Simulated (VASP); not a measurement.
# YTe (Fm-3m) in VASP: further runs

The runs below take YTe through single point, relaxation of cell and atoms, with PBEsol.

All numbers are computed with VASP 6.6.1; they aren't measurements. Logs are shortened: lines on timing, memory, paths and dates and some standing lists are left out, and cuts for length are marked.

### 1 The cell of the first run

The structure is cubic, space group Fm-3m (No. 225). The conventional cell has a = 5.855 Å, b = 5.855 Å, c = 5.855 Å, α = 90.00°, β = 90.00°, γ = 90.00°. Within 3.9 Å of Y (site symmetry m-3m) lie 6 Te at 2.93 Å. Within 3.9 Å of Te (site symmetry m-3m) lie 6 Y at 2.93 Å.

### 2 Single point, PBEsol

File INCAR:

```
PREC = Accurate
ENCUT = 520
EDIFF = 1E-6
ISMEAR = -1
SIGMA = 0.08
LREAL = False
LASPH = True
NELM = 100
ALGO = Normal
ISIF = 2
LWAVE = False
LCHARG = True
GGA = PS
LELF = True
LVHAR = True
NBANDS = 16
```

File KPOINTS:

```
regular mesh
0
Gamma
  12 12 12
```

File POSCAR:

```
YTe
1.0
    0.0000000000      2.9273500864      2.9273500864
    2.9273500864      0.0000000000      2.9273500864
    2.9273500864      2.9273500864      0.0000000000
Y Te
1 1
Direct
    0.5000000000      0.5000000000      0.5000000000
    0.0000000000      0.0000000000      0.0000000000
```

Potentials or basis: VASP PAW PBE potentials, release 64 (Y_sv, Te).

Started as:

```bash
$ cat potpaw_PBE.64/Y_sv/POTCAR potpaw_PBE.64/Te/POTCAR > POTCAR
$ mpirun -np 1 vasp_std > vasp.out
```

OUTCAR:

```text
PREC = Accurate
   ENCUT = 520
   EDIFF = 1E-6
   ISMEAR = -1
   LREAL = False
   LASPH = True
   NELM = 100
   ISIF = 2
   GGA = PS

 ion  position               nearest neighbor table
   1  0.500  0.500  0.500-   2 2.93   2 2.93   2 2.93   2 2.93   2 2.93   2 2.93
   2  0.000  0.000  0.000-   1 2.93   1 2.93   1 2.93   1 2.93   1 2.93   1 2.93

  LATTYP: Found a face centered cubic cell.
 ALAT       =     5.8547001728

  Lattice vectors:

 A1 = (   0.0000000000,   2.9273500864,   2.9273500864)
 A2 = (   2.9273500864,   0.0000000000,   2.9273500864)
 A3 = (   2.9273500864,   2.9273500864,   0.0000000000)

Analysis of symmetry for initial positions (statically):
=====================================================================
 Subroutine PRICEL returns:
 Original cell was already a primitive cell.

 Routine SETGRP: Setting up the symmetry group for a
 face centered cubic supercell.

 Subroutine GETGRP returns: Found 48 space group operations
 (whereof 48 operations were pure point group operations)
 out of a pool of 48 trial point group operations.

The static configuration has the point symmetry O_h .

Analysis of symmetry for dynamics (positions and initial velocities):
=====================================================================
 Subroutine PRICEL returns:
 Original cell was already a primitive cell.

 Routine SETGRP: Setting up the symmetry group for a
 face centered cubic supercell.

 Subroutine GETGRP returns: Found 48 space group operations
 (whereof 48 operations were pure point group operations)
 out of a pool of 48 trial point group operations.

The dynamic configuration has the point symmetry O_h .

 Subroutine INISYM returns: Found 48 space group operations
 (whereof 48 operations are pure point group operations),
 and found     1 'primitive' translations

----------------------------------------------------------------------------------------

                                     Primitive cell

  volume of cell :      50.1711

  direct lattice vectors                    reciprocal lattice vectors
     0.000000000  2.927350086  2.927350086    -0.170802940  0.170802940  0.170802940
     2.927350086  0.000000000  2.927350086     0.170802940 -0.170802940  0.170802940
     2.927350086  2.927350086  0.000000000     0.170802940  0.170802940 -0.170802940

  length of vectors
     4.139898194  4.139898194  4.139898194     0.295839369  0.295839369  0.295839369

  position of ions in fractional coordinates (direct lattice)
     0.500000000  0.500000000  0.500000000
     0.000000000  0.000000000  0.000000000

  ion indices of the primitive-cell ions
   primitive index   ion index
                 1           1
                 2           2

----------------------------------------------------------------------------------------

 KPOINTS: regular mesh

Automatic generation of k-mesh.
 Grid dimensions read from file:
 generate k-points for:   12   12   12

 Generating k-lattice:

  Cartesian coordinates                     Fractional coordinates (reciprocal lattice)
    -0.014233578  0.014233578  0.014233578     0.083333333  0.000000000  0.000000000
     0.014233578 -0.014233578  0.014233578     0.000000000  0.083333333  0.000000000
     0.014233578  0.014233578 -0.014233578     0.000000000  0.000000000  0.083333333

  Length of vectors
     0.024653281  0.024653281  0.024653281

  Shift w.r.t. Gamma in fractional coordinates (k-lattice)
     0.000000000  0.000000000  0.000000000

 Subroutine IBZKPT returns following result:
 ===========================================

 Found     72 irreducible k-points:

 Following reciprocal coordinates:
            Coordinates               Weight
  0.000000  0.000000  0.000000      1.000000
  0.083333  0.000000  0.000000      8.000000
  0.166667  0.000000  0.000000      8.000000
  0.250000  0.000000  0.000000      8.000000
  0.333333  0.000000  0.000000      8.000000
  0.416667  0.000000  0.000000      8.000000
[... 16 lines left out ...]
  0.500000  0.166667  0.000000     24.000000
 -0.416667  0.166667  0.000000     24.000000
 [... further k-points ...]
   k-points           NKPTS =     72   k-points in BZ     NKDIM =     72   number of bands    NBANDS=     16
   number of dos      NEDOS =    301   number of ions     NIONS =      2
   total plane-waves  NPLWV =  32768
   dimension x,y,z NGX =    32 NGY =   32 NGZ =   32
   dimension x,y,z NGXF=    64 NGYF=   64 NGZF=   64
   ions per type =               1   1
   NGX,Y,Z   is equivalent  to a cutoff of  12.85, 12.85, 12.85 a.u.
   NGXF,Y,Z  is equivalent  to a cutoff of  25.70, 25.70, 25.70 a.u.
 SYSTEM =  unknown system
   PREC   = accura    normal or accurate (medium, high low for compatibility)
   ISTART =      0    job   : 0-new  1-cont  2-samecut
   ICHARG =      2    charge: 1-file 2-atom 10-const
   ISPIN  =      1    spin polarized calculation?
   LNONCOLLINEAR =      F non collinear calculations
   LSORBIT =      F    spin-orbit coupling
   LASPH  =      T    aspherical Exc in radial PAW
   ENCUT  =  520.0 eV  38.22 Ry    6.18 a.u.   7.70  7.70  7.70*2*pi/ulx,y,z
   NELM   =    100;   NELMIN=  2; NELMDL= -5     # of ELM steps
   EDIFF  = 0.1E-05   stopping-criterion for ELM
   LREAL  =      F    real-space projection
[... 7 lines left out ...]
   TEBEG  =    0.0;   TEEND  =   0.0 temperature during run
   PSTRESS=    0.0 pullay stress
   NELECT =      17.0000    total number of electrons
   NUPDOWN=      -1.0000    fix difference up-down
   EMIN   =  10.00;   EMAX   =-10.00  energy-range for DOS
   EFERMI =   0.00;   METHOD = LEGACY
   ISMEAR =    -1;   SIGMA  =   0.08  broadening in eV -4-tet -1-fermi 0-gaus
   EFERMI_NEDOS =   21; number of points for ismear=-14 and -15
   IALGO  =     38    algorithm
   IMIX   =      4    mixing-type and parameters
     AMIX     =   0.40;   BMIX     =  1.00
     AMIX_MAG =   1.60;   BMIX_MAG =  1.00
  volume/ion in A,a.u.               =      25.09       169.29
  Fermi-wavevector in a.u.,A,eV,Ry     =   1.141317  2.156777 17.723026  1.302606
  Thomas-Fermi vector in A             =   2.278018
   LORBIT       =      0    0 simple, 1 ext, 2 COOP (PROOUT), +10 PAW based schemes
   GGA     = PS    functional components
   LHFCALC =     F    Hartree Fock is set to
   AEXX    =    0.0000 exact exchange contribution
   IVDW    =     0    specifies the selected vdW correction
   LEPSILON=     F    determine dielectric tensor
   LRPA    =     F    only Hartree local field effects (RPA)
 non-spin polarized calculation
  energy-cutoff  :      520.00
  volume of cell :       50.17
 maximum number of plane-waves:      1369
   NGX = 15   NGY = 15   NGZ = 15

 number of electron      17.0000001 magnetization

 Free energy of the ion-electron system (eV)
  ---------------------------------------------------
  ext. energy  EPLUGINS =         0.00000000
  ---------------------------------------------------
  free energy    TOTEN  =       -12.93254807 eV

  energy without entropy =      -12.91488627  energy(sigma->0) =      -12.92371717

 E-fermi :   7.9341     XC(G=0): -10.5762

 val. band max:        7.8498881727   @ k =   0.5000   0.2500   0.0833
 cond. band min:       7.9996261115   @ k =   0.1667   0.0000   0.0000
 fundamental gap:      0.1497379388
 Fermi energy:         7.9340914315

 k-point     1 :       0.0000    0.0000    0.0000
  band No.  band energies     occupation
      1     -35.3479      2.00000
      2     -15.4131      2.00000
      3     -15.4131      2.00000
      4     -15.4131      2.00000
      5      -5.7493      2.00000
      6       5.9469      2.00000
[... 8 lines left out ...]
     15      13.1257      0.00000
     16      19.4708      0.00000

 k-point     2 :       0.0833    0.0000    0.0000
  band No.  band energies     occupation
      1     -35.3470      2.00000
      2     -15.4310      2.00000
      3     -15.4135      2.00000
      4     -15.4135      2.00000
      5      -5.6656      2.00000
      6       5.3169      2.00000
[... 8 lines left out ...]
     15      13.4200      0.00000
     16      18.0634      0.00000

 k-point     3 :       0.1667    0.0000    0.0000
  band No.  band energies     occupation
      1     -35.3445      2.00000
      2     -15.4792      2.00000
      3     -15.4149      2.00000
      4     -15.4149      2.00000
      5      -5.4274      2.00000
      6       4.1767      2.00000
[... 8 lines left out ...]
     15      14.1498      0.00000
     16      16.7661      0.00000

 k-point     4 :       0.2500    0.0000    0.0000
  band No.  band energies     occupation
      1     -35.3410      2.00000
      2     -15.5434      2.00000
      3     -15.4166      2.00000
      4     -15.4166      2.00000
      5      -5.0737      2.00000
      6       3.0374      2.00000
[... 8 lines left out ...]
     15      14.7575      0.00000
     16      16.1225      0.00000

 k-point     5 :       0.3333    0.0000    0.0000
  band No.  band energies     occupation
      1     -35.3376      2.00000
      2     -15.6060      2.00000
      3     -15.4184      2.00000
      4     -15.4184      2.00000
      5      -4.6737      2.00000
      6       2.0663      2.00000
[... 8 lines left out ...]
     15      14.9206      0.00000
     16      14.9206      0.00000

 k-point     6 :       0.4167    0.0000    0.0000
  band No.  band energies     occupation
      1     -35.3351      2.00000
      2     -15.6508      2.00000
      3     -15.4197      2.00000
      4     -15.4197      2.00000
      5      -4.3364      2.00000
      6       1.3883      2.00000
[... 8 lines left out ...]
     15      14.2581      0.00000
     16      14.2581      0.00000

 k-point     7 :       0.5000    0.0000    0.0000
  band No.  band energies     occupation
      1     -35.3342      2.00000
      2     -15.6670      2.00000
      3     -15.4201      2.00000
      4     -15.4201      2.00000
      5      -4.1994      2.00000
      6       1.1385      2.00000
[... 8 lines left out ...]
     15      14.3940      0.00000
     16      14.3940      0.00000

 k-point     8 :       0.0833    0.0833    0.0000
  band No.  band energies     occupation
      1     -35.3466      2.00000
      2     -15.4285      2.00000
      3     -15.4179      2.00000
      4     -15.4179      2.00000
      5      -5.6403      2.00000
      6       4.9699      2.00000
[... 8 lines left out ...]
     15      13.5132      0.00000
     16      18.1431      0.00000

 k-point     9 :       0.1667    0.0833    0.0000
  band No.  band energies     occupation
      1     -35.3447      2.00000
      2     -15.4640      2.00000
      3     -15.4225      2.00000
      4     -15.4175      2.00000
      5      -5.4613      2.00000
      6       4.1538      2.00000
[... 8 lines left out ...]
     15      14.1053      0.00000
     16      16.7725      0.00000
[... 172 lines left out ...]
 k-point    19 :       0.1667    0.1667    0.0000
  band No.  band energies     occupation
      1     -35.3433      2.00000
      2     -15.4680      2.00000
      3     -15.4311      2.00000
      4     -15.4311      2.00000
      5      -5.3606      2.00000
      6       3.6311      2.00000
[... 8 lines left out ...]
     15      14.5087      0.00000
     16      16.3215      0.00000

 k-point    20 :       0.2500    0.1667    0.0000
  band No.  band energies     occupation
      1     -35.3406      2.00000
      2     -15.5076      2.00000
      3     -15.4382      2.00000
      4     -15.4340      2.00000
      5      -5.1448      2.00000
      6       3.0444      2.00000
[... 8 lines left out ...]
     15      15.1142      0.00000
     16      15.3511      0.00000

 k-point    21 :       0.3333    0.1667    0.0000
  band No.  band energies     occupation
      1     -35.3375      2.00000
      2     -15.5596      2.00000
      3     -15.4420      2.00000
      4     -15.4373      2.00000
      5      -4.8563      2.00000
      6       2.4854      2.00000
[... 8 lines left out ...]
     15      15.0460      0.00000
     16      15.5198      0.00000

 k-point    22 :       0.4167    0.1667    0.0000
  band No.  band energies     occupation
      1     -35.3346      2.00000
      2     -15.6052      2.00000
      3     -15.4448      2.00000
      4     -15.4415      2.00000
      5      -4.5612      2.00000
      6       1.9869      2.00000
[... 8 lines left out ...]
     15      14.3337      0.00000
     16      15.0613      0.00000

 k-point    23 :       0.5000    0.1667    0.0000
  band No.  band energies     occupation
      1     -35.3329      2.00000
      2     -15.6327      2.00000
      3     -15.4547      2.00000
      4     -15.4368      2.00000
      5      -4.3458      2.00000
      6       1.6337      2.00000
[... 8 lines left out ...]
     15      14.5600      0.00000
     16      15.1453      0.00000

 k-point    24 :      -0.4167    0.1667    0.0000
  band No.  band energies     occupation
      1     -35.3327      2.00000
      2     -15.6361      2.00000
      3     -15.4637      2.00000
      4     -15.4292      2.00000
      5      -4.2927      2.00000
      6       1.5410      2.00000
[... 8 lines left out ...]
     15      14.8544      0.00000
     16      15.3316      0.00000

 [... further k-points ...]

------------------------ aborting loop because EDIFF is reached ----------------------------------------

  FORCE on cell =-STRESS in cart. coord.  units (eV):
  Direction    XX          YY          ZZ          XY          YZ          ZX
  --------------------------------------------------------------------------------------
  -------------------------------------------------------------------------------------
  Total        3.1495420      3.1495420      3.1495420     -0.0000000      0.0000000      0.0000000
  in kB      100.5782319    100.5782319    100.5782319     -0.0000000      0.0000000      0.0000000
  external PRESSURE =     100.5782319 kB  Pullay stress =       0.0000000 kB

 VOLUME and BASIS-vectors are now :
 -----------------------------------------------------------------------------
  energy-cutoff  :      520.00
  volume of cell :       50.17
      direct lattice vectors                 reciprocal lattice vectors
     0.000000000  2.927350086  2.927350086    -0.170802940  0.170802940  0.170802940
     2.927350086  0.000000000  2.927350086     0.170802940 -0.170802940  0.170802940
     2.927350086  2.927350086  0.000000000     0.170802940  0.170802940 -0.170802940

 POSITION                                       TOTAL-FORCE (eV/Angst)
 -----------------------------------------------------------------------------------
      2.92735      2.92735      2.92735        -0.000000     -0.000000     -0.000000
      0.00000      0.00000      0.00000         0.000000      0.000000      0.000000
 -----------------------------------------------------------------------------------
    total drift:                               -0.000000     -0.000000      0.000000

  FREE ENERGIE OF THE ION-ELECTRON SYSTEM (eV)
  ---------------------------------------------------
  free  energy   TOTEN  =       -12.9325480670 eV

  energy  without entropy=      -12.9148862692  energy(sigma->0) =      -12.92371717
```

Wall time 85 s (1 thread of Intel Xeon 8259CL, shared host); peak memory 0.23 GiB.

What came out:

```
Free energy            : -12.9325 eV
Pressure               : 10.1 GPa
Band gap on the k mesh : zero (an odd number of electrons rules out a gap without spin polarisation)
```

Caveat: the cell stands under pressure; the PAW data sets were made with another functional, which shifts forces and pressure a little; spin-orbit coupling is left out, which moves the levels of the heavy elements; an odd number of electrons without spin polarisation forces a metal; a magnetic or distorted state may lie lower.

### 3 Single point, PBEsol

File INCAR:

```
SYSTEM = YTe
PREC = Accurate
ENCUT = 520
EDIFF = 1E-6
ISMEAR = -4
SIGMA = 0.1
LREAL = .False.
LASPH = .True.
NELM = 60
ALGO = Normal
ISIF = 2
LWAVE = .False.
LCHARG = .False.
GGA = PS
NBANDS = 16
```

File KPOINTS:

```
regular mesh
0
Gamma
  12 12 12
  0 0 0
```

File POSCAR:

```
YTe
1.0
    0.0000000000      2.9283856611      2.9283856611
    2.9283856611      0.0000000000      2.9283856611
    2.9283856611      2.9283856611      0.0000000000
Y Te
1 1
Direct
    0.5000000000      0.5000000000      0.5000000000
    0.0000000000      0.0000000000      0.0000000000
```

Potentials or basis: VASP PAW PBE potentials, release 64 (Y_sv, Te).

Started as:

```bash
$ cat potpaw_PBE.64/Y_sv/POTCAR potpaw_PBE.64/Te/POTCAR > POTCAR
$ mpirun -np 1 vasp_std > vasp.out
```

It took 79 s on 1 thread of Intel Xeon 8259CL, shared host; peak memory 0.23 GiB.

It converged, with:

```
Free energy            : -12.8801 eV
Pressure               : 10.0 GPa
Band gap on the k mesh : zero (an odd number of electrons rules out a gap without spin polarisation)
```

Levels at points of the mesh, in eV from the Fermi level:
```csv
k point,band 7,band 8,band 9,band 10,band 11,band 12
"(0.00, 0.00, 0.00)",-2.02,-2.02,-0.40,-0.40,-0.40,0.38
"(0.50, 0.00, 0.00)",-4.42,-4.42,1.74,2.01,2.01,2.26
"(0.50, 0.50, 0.00)",-3.29,-3.29,-2.31,1.47,2.03,2.97
```

Caveat: the cell stands under pressure; the PAW data sets were made with another functional, which shifts forces and pressure a little; spin-orbit coupling is left out, which moves the levels of the heavy elements; an odd number of electrons without spin polarisation forces a metal; a magnetic or distorted state may lie lower; tetrahedron occupations give inexact forces and stress in metals.

(Continued in part 2 of 3.)

The gap in the log of VASP goes by the Fermi energy; the results here count the filled bands.